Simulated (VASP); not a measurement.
Write the native input for VASP 6.6.1 that does the following.

| Property | Result |
| --- | --- |
| Task | relaxation of cell and atoms |
| Functional | PBE |
| Dispersion | D3(BJ) |
| Potentials or basis | VASP PAW PBE potentials, release 64 (Mg, Pd) |
| Cutoff | 600 eV |
| k mesh | 14 × 14 × 14 |
| Occupations | gaussian, width 0.1 eV |
| Spin | no spin polarisation |
| Dipole correction | no |
| Further INCAR settings | ALGO = Normal; EDIFF = 1e-06; IBRION = 2; EDIFFG = -0.005; NSW = 70; ISIF = 3 |

The structure of MgPd lies in POSCAR:

```
MgPd
1.0
    3.1860601229      0.0000000000      0.0000000000
    0.0000000000      3.1860601229      0.0000000000
    0.0000000000      0.0000000000      3.1860601229
Mg Pd
1 1
Direct
    0.0000000000      0.0000000000      0.0000000000
    0.5000000000      0.5000000000      0.5000000000
```

These files were run (other wordings do the same):

INCAR

```
SYSTEM = MgPd
PREC     = Accurate       ! precision mode
ENCUT    = 600            ! plane-wave cutoff, eV
EDIFF    = 1E-6           ! SCF threshold, eV
ISMEAR   = 0              ! smearing method
SIGMA    = 0.1            ! smearing width, eV
LREAL    = .False.        ! projectors in reciprocal space
LASPH    = .True.         ! aspherical terms in the spheres
NELM     = 100            ! most SCF steps
ALGO     = Normal         ! electronic algorithm
ISIF     = 3              ! what is computed and relaxed
LWAVE    = .False.        ! write WAVECAR
LCHARG   = .False.        ! write CHGCAR
GGA      = PE             ! functional
IVDW     = 12             ! dispersion correction
IBRION   = 2              ! ionic algorithm
NSW      = 70             ! ionic steps
EDIFFG   = -0.005         ! ionic threshold
```

KPOINTS

```
Automatic mesh
0
Gamma
  14 14 14
  0 0 0
```

Potentials or basis: VASP PAW PBE potentials, release 64 (Mg, Pd).

Run with:

```sh
$ cat potpaw_PBE.64/Mg/POTCAR potpaw_PBE.64/Pd/POTCAR > POTCAR
$ mpirun -np 1 vasp_std > vasp.out
```

Results of the run:

```
Relaxed volume                         : 15.30 Å³/atom
Relaxed cell                           : a = 3.128 Å, b = 3.128 Å, c = 3.128 Å, α = 90.00°, β = 90.00°, γ = 90.00°
Space group after relaxing (to 0.05 Å) : Pm-3m (No. 221)
Energy gained by relaxing              : 15.2 meV/atom
Ionic steps                            : 3
Pressure after relaxing                : 0.0 GPa
Band gap on the k mesh                 : none (metal or under the smearing width)
Dispersion energy per atom             : -0.524 eV
```

Caveat: pairwise dispersion overbinds metals, which lowers pressure and volume.

Run time: 56 s on 1 thread of Intel(R) Xeon(R) Platinum 8488C (Sapphire Rapids) (shared host), peak memory 0.22 GiB.
